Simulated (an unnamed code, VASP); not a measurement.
## TiO2 (Rutile): VASP beside the unnamed code

Wanted: the spread between two codes on one cell, functional and k mesh. The cell is taken from a series of runs on this material, whose earlier steps may have relaxed, scaled, displaced or heated it; both programs get it as it stands.

Calculated with the unnamed code; plane waves, with VASP 6.6.1 beside it; PBEsol.

## Step 1: The starting structure

The structure is tetragonal, space group P4_2/mnm (No. 136). The conventional cell has a = 4.592 Å, b = 4.592 Å, c = 2.957 Å, α = 90.00°, β = 90.00°, γ = 90.00°. Nearest to Ti lie 6 O at 1.95 to 1.98 Å. O has 3 Ti at 1.95 to 1.98 Å nearest. Farther neighbours and most contacts between anions are not listed.

## Step 2: VASP: zone-centre phonons, PBEsol

Second derivatives magnify differences that forces hide, and they need a tight electronic threshold.

Lines of VASP's logs that name or quote its potential files are left out.

File INCAR:

```
SYSTEM = TiO2
PREC = Accurate
ENCUT = 600
EDIFF = 1E-08
NELM = 120
ISMEAR = 0
SIGMA = 0.01
LREAL = .FALSE.
ALGO = Normal
GGA = PS
NBANDS = 30
LASPH = .TRUE.
LORBIT = 11
LWAVE = .FALSE.
LCHARG = .FALSE.
ISIF = 2
IBRION = 8
LEPSILON = .TRUE.
GGA_COMPAT = .FALSE.
EFERMI = MIDGAP
KPAR = 2
```

File POSCAR:

```
TiO2
1.0
    4.5922000000      0.0000000000      0.0000000000
    0.0000000000      4.5922000000      0.0000000000
    0.0000000000      0.0000000000      2.9574000000
Ti O
2 4
Direct
    0.0000000000      0.0000000000      0.0000000000
    0.5000000000      0.5000000000      0.5000000000
    0.3047181080      0.3047181080      0.0000000000
    0.1952818920      0.8047181080      0.5000000000
    0.6952818920      0.6952818920      0.0000000000
    0.8047181080      0.1952818920      0.5000000000
```

File KPOINTS:

```
Automatic mesh
0
Gamma
6 6 10
0 0 0
```

PAW data sets: Ti_sv and O (PBE family, release 64).

Command:

```sh
mpirun -np 2 vasp_std
```

Numbers of over 12 decimals in the logs are rounded to 6 here.

Output:

```text
[banner, memory and clock lines left out]
running    2 mpi-ranks, on    1 nodes
 distrk:  each k-point on    1 cores,    2 groups
 distr:  one band on    1 cores,    1 groups

 POSCAR found type information on POSCAR TiO
 POSCAR found :  2 types and       6 ions
|                                                                             |
|               ----> ADVICE to this user running VASP <----                  |
|                                                                             |
|     You enforced a specific xc type in the INCAR file but a different       |
|     [... a line on the potential file left out ...]
|     I HOPE YOU KNOW WHAT YOU ARE DOING!                                     |
|                                                                             |

 LDA part: xc-table for (Slater+PW92), standard interpolation
 POSCAR, INCAR and KPOINTS ok, starting setup
 FFT: planning ... GRIDC
 FFT: planning ... GRID_SOFT
 FFT: planning ... GRID
 WAVECAR not read
 entering main loop
       N       E                     dE             d eps       ncg     rms          rms(c)
DAV:   1     0.703307014354E+03    0.70331E+03   -0.26751E+04  3600   0.208E+03
DAV:   2     0.522857339148E+02   -0.65102E+03   -0.61909E+03  3786   0.588E+02
DAV:   3    -0.671838014422E+02   -0.11947E+03   -0.11513E+03  5454   0.215E+02
DAV:   4    -0.724570914521E+02   -0.52733E+01   -0.52651E+01  4934   0.475E+01
DAV:   5    -0.726689394789E+02   -0.21185E+00   -0.21179E+00  4944   0.797E+00    0.313E+01
DAV:   6    -0.566213980557E+02    0.16048E+02   -0.95668E+01  4388   0.961E+01    0.115E+01
DAV:   7    -0.563357848704E+02    0.28561E+00   -0.14247E+01  4326   0.315E+01    0.829E+00
DAV:   8    -0.563147581373E+02    0.21027E-01   -0.38857E+00  4246   0.197E+01    0.447E+00
DAV:   9    -0.560987875471E+02    0.21597E+00   -0.13576E+00  4232   0.112E+01    0.109E+00
DAV:  10    -0.561091547637E+02   -0.10367E-01   -0.11409E-01  4512   0.261E+00    0.518E-01
DAV:  11    -0.561050685723E+02    0.40862E-02   -0.17719E-02  4214   0.102E+00    0.751E-02
DAV:  12    -0.561052751814E+02   -0.20661E-03   -0.14416E-03  3894   0.414E-01    0.156E-01
DAV:  13    -0.561050568835E+02    0.21830E-03   -0.74191E-04  4374   0.267E-01    0.298E-02
DAV:  14    -0.561050564771E+02    0.40639E-06   -0.44120E-05  4520   0.581E-02    0.103E-02
DAV:  15    -0.561050572238E+02   -0.74669E-06   -0.40387E-06  5116   0.134E-02    0.299E-03
DAV:  16    -0.561050571720E+02    0.51864E-07   -0.49888E-07  4596   0.458E-03    0.174E-03
DAV:  17    -0.561050571613E+02    0.10669E-07   -0.70395E-08  3844   0.286E-03    0.491E-04
DAV:  18    -0.561050571681E+02   -0.67939E-08   -0.17740E-08  2046   0.985E-04
   1 F= -.56105057E+02 E0= -.56105057E+02  d E =0.000000E+00
 Linear response reoptimize wavefunctions to high precision
DAV:   1    -0.561050571678E+02    0.25102E-09   -0.37082E-09  2208   0.507E-04
DAV:   2    -0.561050571679E+02   -0.80945E-10   -0.80124E-10  1908   0.246E-04
 Linear response G [H, r] |phi>, progress :
  Direction:   1
       N       E                     dE             d eps       ncg     rms
RMM:   1    -0.224031092313E+03   -0.22403E+03   -0.45727E+03  4063   0.109E+03
RMM:   2    -0.181565857011E+03    0.42465E+02   -0.20451E+02  6482   0.921E+01
RMM:   3    -0.188519398519E+03   -0.69535E+01   -0.48636E+01  8578   0.305E+01
RMM:   4    -0.189638482483E+03   -0.11191E+01   -0.10823E+01  9270   0.136E+01
RMM:   5    -0.189918153384E+03   -0.27967E+00   -0.25205E+00  9450   0.651E+00
RMM:   6    -0.190019669262E+03   -0.10152E+00   -0.81562E-01  9383   0.338E+00
RMM:   7    -0.190047158182E+03   -0.27489E-01   -0.27741E-01  9452   0.182E+00
RMM:   8    -0.190057946777E+03   -0.10789E-01   -0.12777E-01  9503   0.110E+00
RMM:   9    -0.190061366148E+03   -0.34194E-02   -0.38769E-02  9584   0.668E-01
RMM:  10    -0.190062893994E+03   -0.15278E-02   -0.28311E-02  9537   0.436E-01
RMM:  11    -0.190063876524E+03   -0.98253E-03   -0.17678E-02  9447   0.292E-01
RMM:  12    -0.190064479335E+03   -0.60281E-03   -0.14170E-02  9305   0.205E-01
RMM:  13    -0.190064823781E+03   -0.34445E-03   -0.92254E-03  9179   0.145E-01
RMM:  14    -0.190065032954E+03   -0.20917E-03   -0.68760E-03  9026   0.105E-01
RMM:  15    -0.190065156461E+03   -0.12351E-03   -0.34071E-03  8859   0.766E-02
RMM:  16    -0.190065220775E+03   -0.64314E-04   -0.30772E-03  8803   0.579E-02
RMM:  17    -0.190065263661E+03   -0.42886E-04   -0.17788E-03  8761   0.440E-02
RMM:  18    -0.190065293434E+03   -0.29773E-04   -0.16504E-03  8692   0.340E-02
RMM:  19    -0.190065315123E+03   -0.21689E-04   -0.74155E-04  8634   0.263E-02
RMM:  20    -0.190065326749E+03   -0.11627E-04   -0.90157E-04  8426   0.207E-02
RMM:  21    -0.190065335734E+03   -0.89842E-05   -0.52339E-04  8260   0.163E-02
RMM:  22    -0.190065340302E+03   -0.45683E-05   -0.48350E-04  8131   0.130E-02
[...]
RMM:   4    -0.800804186021E+00    0.88777E-03   -0.15859E-02 16093   0.497E-01    0.404E-02
RMM:   5    -0.801360516872E+00   -0.55633E-03   -0.23884E-03 17419   0.209E-01    0.268E-02
RMM:   6    -0.801957396983E+00   -0.59688E-03   -0.38132E-04 17673   0.837E-02    0.158E-02
RMM:   7    -0.802688479110E+00   -0.73108E-03   -0.70777E-05 16002   0.490E-02    0.534E-03
RMM:   8    -0.802603107344E+00    0.85372E-04    0.29774E-05 17473   0.276E-02    0.921E-04
[...]
Degree of freedom:   2/  4
       N       E                     dE             d eps       ncg     rms          rms(c)
RMM:   1    -0.728006002084E+00   -0.72801E+00    0.76341E+00  4950   0.102E+02
RMM:   2    -0.701724532797E+00    0.26281E-01   -0.15252E-01  7834   0.276E+00    0.290E-01
RMM:   3    -0.699662875703E+00    0.20617E-02   -0.34443E-02  9231   0.813E-01    0.144E-01
RMM:   4    -0.699372899881E+00    0.28998E-03   -0.12802E-02 10022   0.399E-01    0.313E-02
RMM:   5    -0.700047807949E+00   -0.67491E-03   -0.16386E-03 10873   0.146E-01    0.146E-02
RMM:   6    -0.700519249269E+00   -0.47144E-03   -0.32129E-04 10565   0.612E-02    0.656E-03
RMM:   7    -0.700735403826E+00   -0.21615E-03   -0.11835E-04 10424   0.330E-02    0.244E-03
RMM:   8    -0.700830051673E+00   -0.94648E-04   -0.55100E-05 10702   0.196E-02    0.735E-04
RMM:   9    -0.700804145003E+00    0.25907E-04   -0.33293E-05 11092   0.115E-02    0.617E-04
RMM:  10    -0.700806883059E+00   -0.27381E-05   -0.12807E-05 11195   0.729E-03    0.506E-04
RMM:  11    -0.700825013794E+00   -0.18131E-04   -0.14980E-05 10557   0.510E-03    0.154E-04
RMM:  12    -0.700818849459E+00    0.61643E-05   -0.10504E-05 11139   0.365E-03    0.258E-04
RMM:  13    -0.700819961053E+00   -0.11116E-05   -0.89070E-06 11067   0.274E-03    0.237E-04
RMM:  14    -0.700819856510E+00    0.10454E-06   -0.62434E-06 11256   0.213E-03    0.337E-04
RMM:  15    -0.700821980563E+00   -0.21241E-05   -0.45340E-06 10162   0.174E-03    0.284E-04
RMM:  16    -0.700823864057E+00   -0.18835E-05   -0.29981E-06 10227   0.146E-03    0.202E-04
RMM:  17    -0.700823829519E+00    0.34538E-07   -0.36747E-06 11104   0.117E-03    0.193E-04
RMM:  18    -0.700823939962E+00   -0.11044E-06   -0.22960E-06 10492   0.977E-04    0.181E-04
RMM:  19    -0.700824008585E+00   -0.68623E-07   -0.13338E-06 11107   0.812E-04    0.215E-04
 first order change of Fermi-energy   0.46082E-03
 force on displaced ion       1 direction 3 :   0.000  -0.000  -0.460
 Born effective charge ion    1 direction 3 :   0.000   0.000   7.716
 Linear response progress:
  Degree of freedom:   3/  4
       N       E                     dE             d eps       ncg     rms          rms(c)
RMM:   1    -0.387321667338E+00   -0.38732E+00    0.13484E-01 16182   0.319E+00
RMM:   2    -0.371754506284E+00    0.15567E-01   -0.20964E-02 13108   0.828E-01    0.242E-01
RMM:   3    -0.373709792979E+00   -0.19553E-02   -0.48284E-03 13857   0.370E-01    0.163E-01
RMM:   4    -0.374682328292E+00   -0.97254E-03   -0.15608E-03 15002   0.199E-01    0.745E-02
RMM:   5    -0.375432136492E+00   -0.74981E-03   -0.42387E-04 15837   0.116E-01    0.287E-02
RMM:   6    -0.375565343303E+00   -0.13321E-03   -0.17273E-04 17532   0.602E-02    0.162E-02
RMM:   7    -0.375568379697E+00   -0.30364E-05   -0.10648E-05 16902   0.337E-02    0.546E-03
RMM:   8    -0.375560605126E+00    0.77746E-05    0.19050E-05 17320   0.180E-02    0.304E-03
RMM:   9    -0.375556690599E+00    0.39145E-05    0.25286E-05 17326   0.101E-02    0.106E-03
RMM:  10    -0.375562493646E+00   -0.58030E-05    0.13207E-05 17616   0.572E-03    0.529E-04
RMM:  11    -0.375562408796E+00    0.84851E-07    0.15671E-05 18165   0.320E-03    0.328E-04
RMM:  12    -0.375563366552E+00   -0.95776E-06    0.81314E-06 17760   0.192E-03    0.177E-04
RMM:  13    -0.375563784528E+00   -0.41798E-06    0.69408E-06 17778   0.112E-03    0.172E-04
RMM:  14    -0.375564024153E+00   -0.23963E-06    0.44148E-06 17197   0.691E-04    0.358E-05
RMM:  15    -0.375564204831E+00   -0.18068E-06    0.27423E-06 18396   0.403E-04    0.535E-05
RMM:  16    -0.375564346958E+00   -0.14213E-06    0.19690E-06 17140   0.239E-04    0.105E-05
RMM:  17    -0.375564415686E+00   -0.68727E-07    0.12123E-06 18320   0.145E-04    0.876E-06
RMM:  18    -0.375564483906E+00   -0.68220E-07    0.64452E-07 18010   0.860E-05    0.124E-05
RMM:  19    -0.375564501609E+00   -0.17704E-07    0.38716E-07 16701   0.641E-05    0.498E-06
RMM:  20    -0.375564530315E+00   -0.28705E-07    0.17614E-07 18219   0.409E-05    0.152E-06
RMM:  21    -0.375564544139E+00   -0.13824E-07    0.83270E-08 17311   0.302E-05    0.335E-06
RMM:  22    -0.375564549563E+00   -0.54244E-08    0.34113E-08 16534   0.244E-05    0.105E-06
 first order change of Fermi-energy  -0.16854E-01
 force on displaced ion       3 direction 1 : -11.271  -6.013   0.000
 Born effective charge ion    3 direction 1 :  -3.153  -1.806   0.000
 Linear response progress:
  Degree of freedom:   4/  4
       N       E                     dE             d eps       ncg     rms          rms(c)
RMM:   1    -0.372652479785E+00   -0.37265E+00    0.16565E-01 14089   0.326E+00
RMM:   2    -0.358200271981E+00    0.14452E-01   -0.23825E-02 12044   0.844E-01    0.193E-01
RMM:   3    -0.360810160829E+00   -0.26099E-02   -0.49594E-03 13900   0.323E-01    0.102E-01
RMM:   4    -0.362693462804E+00   -0.18833E-02   -0.14866E-03 14097   0.181E-01    0.331E-02
RMM:   5    -0.363136716789E+00   -0.44325E-03   -0.38271E-04 15550   0.757E-02    0.867E-03
RMM:   6    -0.363099904364E+00    0.36812E-04   -0.66762E-05 15157   0.316E-02    0.400E-03
RMM:   7    -0.363086870638E+00    0.13034E-04   -0.15785E-05 15519   0.153E-02    0.240E-03
RMM:   8    -0.363076582234E+00    0.10288E-04   -0.51775E-06 15314   0.788E-03    0.826E-04
RMM:   9    -0.363077190777E+00   -0.60854E-06   -0.29864E-06 15958   0.404E-03    0.456E-04
RMM:  10    -0.363076568121E+00    0.62266E-06   -0.44530E-06 16108   0.213E-03    0.150E-04
RMM:  11    -0.363076030132E+00    0.53799E-06   -0.34298E-06 16384   0.117E-03    0.566E-05
RMM:  12    -0.363075648208E+00    0.38192E-06   -0.21532E-06 16017   0.637E-04    0.438E-05
RMM:  13    -0.363075638856E+00    0.93518E-08   -0.11652E-06 16310   0.362E-04    0.206E-05
RMM:  14    -0.363075609031E+00    0.29825E-07   -0.72012E-07 16238   0.211E-04    0.641E-06
RMM:  15    -0.363075621581E+00   -0.12550E-07   -0.38080E-07 16201   0.123E-04    0.816E-06
RMM:  16    -0.363075605658E+00    0.15923E-07   -0.21687E-07 16165   0.749E-05    0.359E-06
RMM:  17    -0.363075583684E+00    0.21973E-07   -0.13841E-07 16300   0.469E-05    0.187E-06
RMM:  18    -0.363075585544E+00   -0.18600E-08   -0.10537E-07 15619   0.305E-05    0.244E-06
RMM:  19    -0.363075581611E+00    0.39332E-08   -0.42941E-08 14964   0.214E-05    0.113E-06
 first order change of Fermi-energy   0.97020E-04
 force on displaced ion       3 direction 3 :   0.020   0.020  -7.834
 Born effective charge ion    3 direction 3 :  -0.001  -0.001  -3.859
 Born effective charges drift removed
 Linear response finished
```

(Continued in part 2 of 3.)

[Lines on the potential files, build, host, timing and source positions are cut from VASP's logs without a mark.]

[Logs are printed without paths, hosts, clocks, repeated set-up lines and the standing remarks that a program may print on its own settings, such as how far it seeks lower states.]

[Hosts, paths, dates, database ids (printed as entryN), source tags and the programs' standing remarks are cut or masked in the printed files.]

[VASP runs that did not converge can be left out without a line of their own.]
